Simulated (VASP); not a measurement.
# Ta2O5 (P1) in VASP: single point with r2SCAN

Aim: the single point of Ta2O5 with r2SCAN.

Everything below comes from runs of VASP 6.6.1. Logs are shortened: lines on timing, memory, paths and dates and some standing lists are left out, and cuts for length are marked.

### Step 1. The cell of the first run

The typed cell holds 7 atoms: a = 3.958 Å, b = 3.958 Å, c = 5.768 Å, α = 111.11°, β = 111.11°, γ = 80.79°.

### Step 2. Single point, r2SCAN

The input, POSCAR:

```
Ta2O5
1.0
    3.0140615553     -2.5646497160      0.0080547645
    3.0140615553      2.5646497160      0.0080547645
   -2.7406136253      0.0000000000      5.0749196123
Ta O
2 5
Direct
    0.2283136835      0.1530344410      0.2937755656
    0.8469655590      0.7716863165      0.7062244344
    0.6380299743      0.2217416240      0.6380837091
    0.2413738980      0.1187683896      0.9499148651
    0.2817700396      0.7281182420      0.4902629526
    0.8911198920      0.7685143836      0.0306110401
    0.7881466576      0.3718583073      0.3424421961
```

The input, INCAR.step1:

```
SYSTEM = Ta2O5
PREC = Accurate
ENCUT = 520
ISMEAR = 0
SIGMA = 0.05
LREAL = .False.
LASPH = .True.
NELM = 60
NBANDS = 35
GGA = PE
ALGO = Normal
EDIFF = 1E-4
LWAVE = .True.
LCHARG = .False.
```

The input, INCAR.step2:

```
SYSTEM = Ta2O5
PREC = Accurate
ENCUT = 520
EDIFF = 1E-6
ISMEAR = 0
SIGMA = 0.05
LREAL = .False.
LASPH = .True.
NELM = 60
ALGO = Normal
ISIF = 2
LWAVE = .False.
LCHARG = .False.
METAGGA = R2SCAN
LMIXTAU = .True.
NBANDS = 35
ISTART = 1
```

The input, KPOINTS:

```
Automatic mesh
0
Gamma
  6 6 6
  0 0 0
```

Potentials or basis: VASP PAW PBE potentials, release 64 (Ta_pv, O).

The run is started by

```
> cat potpaw_PBE.64/Ta_pv/POTCAR potpaw_PBE.64/O/POTCAR > POTCAR
> cp INCAR.step1 INCAR
> mpirun -np 1 vasp_std > vasp.out
> cp INCAR.step2 INCAR
> mpirun -np 1 vasp_std > vasp.out
```

OUTCAR:

```text
SYSTEM = Ta2O5
   PREC = Accurate
   ENCUT = 520
   EDIFF = 1E-6
   ISMEAR = 0
   LREAL = .False.
   LASPH = .True.
   NELM = 60
   ISIF = 2
   METAGGA = R2SCAN
   ISTART = 1

 ion  position               nearest neighbor table
   1  0.228  0.153  0.294-   7 1.89   4 1.96   6 1.98   3 2.02   5 2.15   5 2.29   7 2.39   2 3.07
                             2 3.34   2 3.34   2 3.34
   2  0.847  0.772  0.706-   6 1.82   3 1.95   4 2.00   7 2.08   5 2.13   3 2.30   5 2.42   1 3.07
                             1 3.34   1 3.34   1 3.34
   3  0.638  0.222  0.638-   2 1.95   1 2.02   2 2.30
   4  0.241  0.119  0.950-   1 1.96   2 2.00
   5  0.282  0.728  0.490-   2 2.13   1 2.15   1 2.29   2 2.42
   6  0.891  0.769  0.031-   2 1.82   1 1.98
   7  0.788  0.372  0.342-   1 1.89   2 2.08   1 2.39

  LATTYP: Found a base centered monoclinic cell.
 ALAT       =     6.0281446361
 B/A-ratio  =     0.8508918982
 C/A-ratio  =     0.9567867228
 COS(beta)  =    -0.4728168814

  Lattice vectors:

 A1 = (   3.0140615553,  -2.5646497160,   0.0080547645)
 A2 = (   3.0140615553,   2.5646497160,   0.0080547645)
 A3 = (  -2.7406136253,   0.0000000000,   5.0749196123)

Analysis of symmetry for initial positions (statically):
=====================================================================
 Subroutine PRICEL returns:
 Original cell was already a primitive cell.

 Routine SETGRP: Setting up the symmetry group for a
 base centered monoclinic supercell.

 Subroutine GETGRP returns: Found  1 space group operations
 (whereof  1 operations were pure point group operations)
 out of a pool of  4 trial point group operations.

The static configuration has the point symmetry C_1 .

Analysis of symmetry for dynamics (positions and initial velocities):
=====================================================================
 Subroutine PRICEL returns:
 Original cell was already a primitive cell.

 Routine SETGRP: Setting up the symmetry group for a
 base centered monoclinic supercell.

 Subroutine GETGRP returns: Found  1 space group operations
 (whereof  1 operations were pure point group operations)
 out of a pool of  4 trial point group operations.

The dynamic configuration has the point symmetry C_1 .

 Subroutine INISYM returns: Found  1 space group operations
 (whereof  1 operations are pure point group operations),
 and found     1 'primitive' translations

----------------------------------------------------------------------------------------

                                     Primitive cell

  volume of cell :      78.5716

  direct lattice vectors                    reciprocal lattice vectors
     3.014061555 -2.564649716  0.008054765     0.165650051 -0.194958398  0.089456154
     3.014061555  2.564649716  0.008054765     0.165650051  0.194958398  0.089456154
    -2.740613625  0.000000000  5.074919612    -0.000525830  0.000000000  0.196763492

  length of vectors
     3.957532072  3.957532072  5.767648751     0.271018671  0.271018671  0.196764194

  position of ions in fractional coordinates (direct lattice)
     0.228313683  0.153034441  0.293775566
     0.846965559  0.771686317  0.706224434
     0.638029974  0.221741624  0.638083709
     0.241373898  0.118768390  0.949914865
     0.281770040  0.728118242  0.490262953
     0.891119892  0.768514384  0.030611040
     0.788146658  0.371858307  0.342442196

  ion indices of the primitive-cell ions
   primitive index   ion index
                 1           1
                 2           2
                 3           3
                 4           4
                 5           5
                 6           6
                 7           7

----------------------------------------------------------------------------------------

 KPOINTS: Automatic mesh

Automatic generation of k-mesh.
 Grid dimensions read from file:
 generate k-points for:    6    6    6

 Generating k-lattice:

  Cartesian coordinates                     Fractional coordinates (reciprocal lattice)
     0.027608342 -0.032493066  0.014909359     0.166666667  0.000000000 -0.000000000
     0.027608342  0.032493066  0.014909359     0.000000000  0.166666667 -0.000000000
    -0.000087638  0.000000000  0.032793915     0.000000000  0.000000000  0.166666667

  Length of vectors
     0.045169778  0.045169778  0.032794032

  Shift w.r.t. Gamma in fractional coordinates (k-lattice)
     0.000000000  0.000000000  0.000000000

 Subroutine IBZKPT returns following result:
 ===========================================

 Found    112 irreducible k-points:

 Following reciprocal coordinates:
            Coordinates               Weight
  0.000000  0.000000  0.000000      1.000000
  0.166667  0.000000  0.000000      2.000000
 -0.000000 -0.166667  0.000000      2.000000
  0.333333  0.000000  0.000000      2.000000
 -0.000000 -0.333333 -0.000000      2.000000
  0.500000  0.000000  0.000000      1.000000
[... 16 lines left out ...]
 -0.000000 -0.166667 -0.166667      2.000000
  0.333333  0.000000  0.166667      2.000000
 [... further k-points ...]
   k-points           NKPTS =    112   k-points in BZ     NKDIM =    112   number of bands    NBANDS=     35
   number of dos      NEDOS =    301   number of ions     NIONS =      7
   total plane-waves  NPLWV =  43200
   dimension x,y,z NGX =    30 NGY =   30 NGZ =   48
   dimension x,y,z NGXF=    60 NGYF=   60 NGZF=   96
   ions per type =               2   5
   NGX,Y,Z   is equivalent  to a cutoff of  12.60, 12.60, 13.84 a.u.
   NGXF,Y,Z  is equivalent  to a cutoff of  25.20, 25.20, 27.67 a.u.
 SYSTEM =  Ta2O5
   PREC   = accura    normal or accurate (medium, high low for compatibility)
   ISTART =      1    job   : 0-new  1-cont  2-samecut
   ICHARG =      0    charge: 1-file 2-atom 10-const
   ISPIN  =      1    spin polarized calculation?
   LNONCOLLINEAR =      F non collinear calculations
   LSORBIT =      F    spin-orbit coupling
   LASPH  =      T    aspherical Exc in radial PAW
   ENCUT  =  520.0 eV  38.22 Ry    6.18 a.u.   7.36  7.36 10.72*2*pi/ulx,y,z
   NELM   =     60;   NELMIN=  2; NELMDL=  0     # of ELM steps
   EDIFF  = 0.1E-05   stopping-criterion for ELM
   LREAL  =      F    real-space projection
   EDIFFG = 0.1E-04   stopping-criterion for IOM
   NSW    =      0    number of steps for IOM
   IBRION =     -1    ionic relax: 0-MD 1-quasi-New 2-CG
   NFREE  =      0    steps in history (QN), initial steepest desc. (CG)
   ISIF   =      2    stress and relaxation
   ISYM   =      2    0-nonsym 1-usesym 2-fastsym
   POTIM  = 0.5000    time-step for ionic-motion
   TEBEG  =    0.0;   TEEND  =   0.0 temperature during run
   PSTRESS=    0.0 pullay stress
   NELECT =      52.0000    total number of electrons
   NUPDOWN=      -1.0000    fix difference up-down
   EMIN   =  10.00;   EMAX   =-10.00  energy-range for DOS
   EFERMI =   0.00;   METHOD = LEGACY
   ISMEAR =     0;   SIGMA  =   0.05  broadening in eV -4-tet -1-fermi 0-gaus
   EFERMI_NEDOS =   21; number of points for ismear=-14 and -15
   IALGO  =     38    algorithm
   IMIX   =      4    mixing-type and parameters
     AMIX     =   0.40;   BMIX     =  1.00
     AMIX_MAG =   1.60;   BMIX_MAG =  1.00
  volume/ion in A,a.u.               =      11.22        75.75
  Fermi-wavevector in a.u.,A,eV,Ry     =   1.426661  2.695998 27.692768  2.035361
  Thomas-Fermi vector in A             =   2.546914
   LORBIT       =      0    0 simple, 1 ext, 2 COOP (PROOUT), +10 PAW based schemes
   METAGGA = R2SCAN    functional components
   LHFCALC =     F    Hartree Fock is set to
   AEXX    =    0.0000 exact exchange contribution
   IVDW    =     0    specifies the selected vdW correction
   LEPSILON=     F    determine dielectric tensor
   LRPA    =     F    only Hartree local field effects (RPA)
 non-spin polarized calculation
 Gauss-broadening in eV      SIGMA  =   0.05
  energy-cutoff  :      520.00
  volume of cell :       78.57
 maximum number of plane-waves:      2136
 NGX is ok and might be reduce to    30
   NGX = 15   NGY = 15   NGZ = 21

 number of electron      51.9999999 magnetization

 Free energy of the ion-electron system (eV)
  ---------------------------------------------------
  ext. energy  EPLUGINS =         0.00000000
  ---------------------------------------------------
  free energy    TOTEN  =      -145.58477512 eV

  energy without entropy =     -145.58477512  energy(sigma->0) =     -145.58477512

 E-fermi :   3.1744     XC(G=0): -12.1081

 val. band max:        2.8335765623   @ k =   0.0000   0.0000   0.0000
 cond. band min:       5.5746194470   @ k =   0.5000   0.0000   0.0000
 fundamental gap:      2.7410428847
 Fermi energy:         3.1744398538

 k-point     1 :       0.0000    0.0000    0.0000
  band No.  band energies     occupation
      1     -33.3237      2.00000
      2     -33.1414      2.00000
      3     -32.9942      2.00000
      4     -32.9279      2.00000
      5     -32.9078      2.00000
      6     -32.7184      2.00000
[... 27 lines left out ...]
     34       9.7257      0.00000
     35      10.5405      0.00000

 k-point     2 :       0.1667    0.0000    0.0000
  band No.  band energies     occupation
      1     -33.3105      2.00000
      2     -33.1420      2.00000
      3     -33.0066      2.00000
      4     -32.9425      2.00000
      5     -32.8998      2.00000
      6     -32.7364      2.00000
[... 27 lines left out ...]
     34       9.8859      0.00000
     35      10.5118      0.00000

 k-point     3 :      -0.0000   -0.1667    0.0000
  band No.  band energies     occupation
      1     -33.3094      2.00000
      2     -33.1460      2.00000
      3     -33.0028      2.00000
      4     -32.9364      2.00000
      5     -32.9068      2.00000
      6     -32.7386      2.00000
[... 27 lines left out ...]
     34       9.9446      0.00000
     35      10.3885      0.00000
[... 723 lines left out ...]
 k-point    23 :      -0.0000   -0.1667   -0.1667
  band No.  band energies     occupation
      1     -33.2593      2.00000
      2     -33.1578      2.00000
      3     -33.0083      2.00000
      4     -32.9417      2.00000
      5     -32.8869      2.00000
      6     -32.7911      2.00000
[... 27 lines left out ...]
     34       9.9072      0.00000
     35      10.3557      0.00000

 k-point    24 :       0.3333    0.0000    0.1667
  band No.  band energies     occupation
      1     -33.2641      2.00000
      2     -33.1108      2.00000
      3     -33.0579      2.00000
      4     -32.9588      2.00000
      5     -32.9055      2.00000
      6     -32.7915      2.00000
[... 27 lines left out ...]
     34      10.1742      0.00000
     35      10.6204      0.00000

 [... further k-points ...]

------------------------ aborting loop because EDIFF is reached ----------------------------------------

  FORCE on cell =-STRESS in cart. coord.  units (eV):
  Direction    XX          YY          ZZ          XY          YZ          ZX
  --------------------------------------------------------------------------------------
  -------------------------------------------------------------------------------------
  Total        1.0813870      0.7469681      2.3268647     -0.7346344      0.2976894     -0.1206759
  in kB       22.0508878     15.2316513     47.4477993    -14.9801520      6.0702739     -2.4607389
  external PRESSURE =      28.2434461 kB  Pullay stress =       0.0000000 kB

 VOLUME and BASIS-vectors are now :
 -----------------------------------------------------------------------------
  energy-cutoff  :      520.00
  volume of cell :       78.57
      direct lattice vectors                 reciprocal lattice vectors
     3.014061555 -2.564649716  0.008054765     0.165650051 -0.194958398  0.089456154
     3.014061555  2.564649716  0.008054765     0.165650051  0.194958398  0.089456154
    -2.740613625  0.000000000  5.074919612    -0.000525830  0.000000000  0.196763492

 POSITION                                       TOTAL-FORCE (eV/Angst)
 -----------------------------------------------------------------------------------
      0.34428     -0.19306      1.49396         1.076576     -0.281463     -0.898897
      2.94323     -0.19306      3.59707         1.227812      0.209904     -1.606267
      0.84266     -1.06763      3.24515        -0.143988      0.022379      0.390049
     -1.51786     -0.31444      4.82364        -0.722787      0.038175      0.606462
      1.70024      1.14473      2.49618         0.112706      0.019691     -0.002237
      4.91835     -0.31444      0.16872        -1.302466     -0.132442      1.272915
      2.55782     -1.06763      1.74721        -0.247853      0.123756      0.237974
 -----------------------------------------------------------------------------------
    total drift:                                0.000632     -0.001924      0.000693

  FREE ENERGIE OF THE ION-ELECTRON SYSTEM (eV)
  ---------------------------------------------------
  free  energy   TOTEN  =      -145.5847751154 eV

  energy  without entropy=     -145.5847751154  energy(sigma->0) =     -145.58477512
```

It took 20 min on 1 thread of Oxide Virtual Turin-like, shared host; peak memory 0.34 GiB.

What came out:

```
Free energy            : -145.5848 eV
Pressure               : 2.8 GPa
Largest force          : 2.033 eV/Å
Band gap on the k mesh : 2.74 eV, indirect (least direct gap 3.27 eV)
```

Forces in eV/Å, atoms in the order of the input:
```
Ta   1.077 -0.281 -0.899
Ta   1.228  0.210 -1.606
O   -0.144  0.022  0.390
O   -0.723  0.038  0.606
O    0.113  0.020 -0.002
O   -1.302 -0.132  1.273
O   -0.248  0.124  0.238
```

Caveat: the cell differs from its parent crystal (all O atoms moved +0.075 Å, as atom 3 towards its neighbour atom 7 (O) at 2.277 Å); the PAW data sets were made with another functional, which shifts forces and pressure a little; spin-orbit coupling is left out, which moves the levels of the heavy elements. A k mesh can miss the band edges.
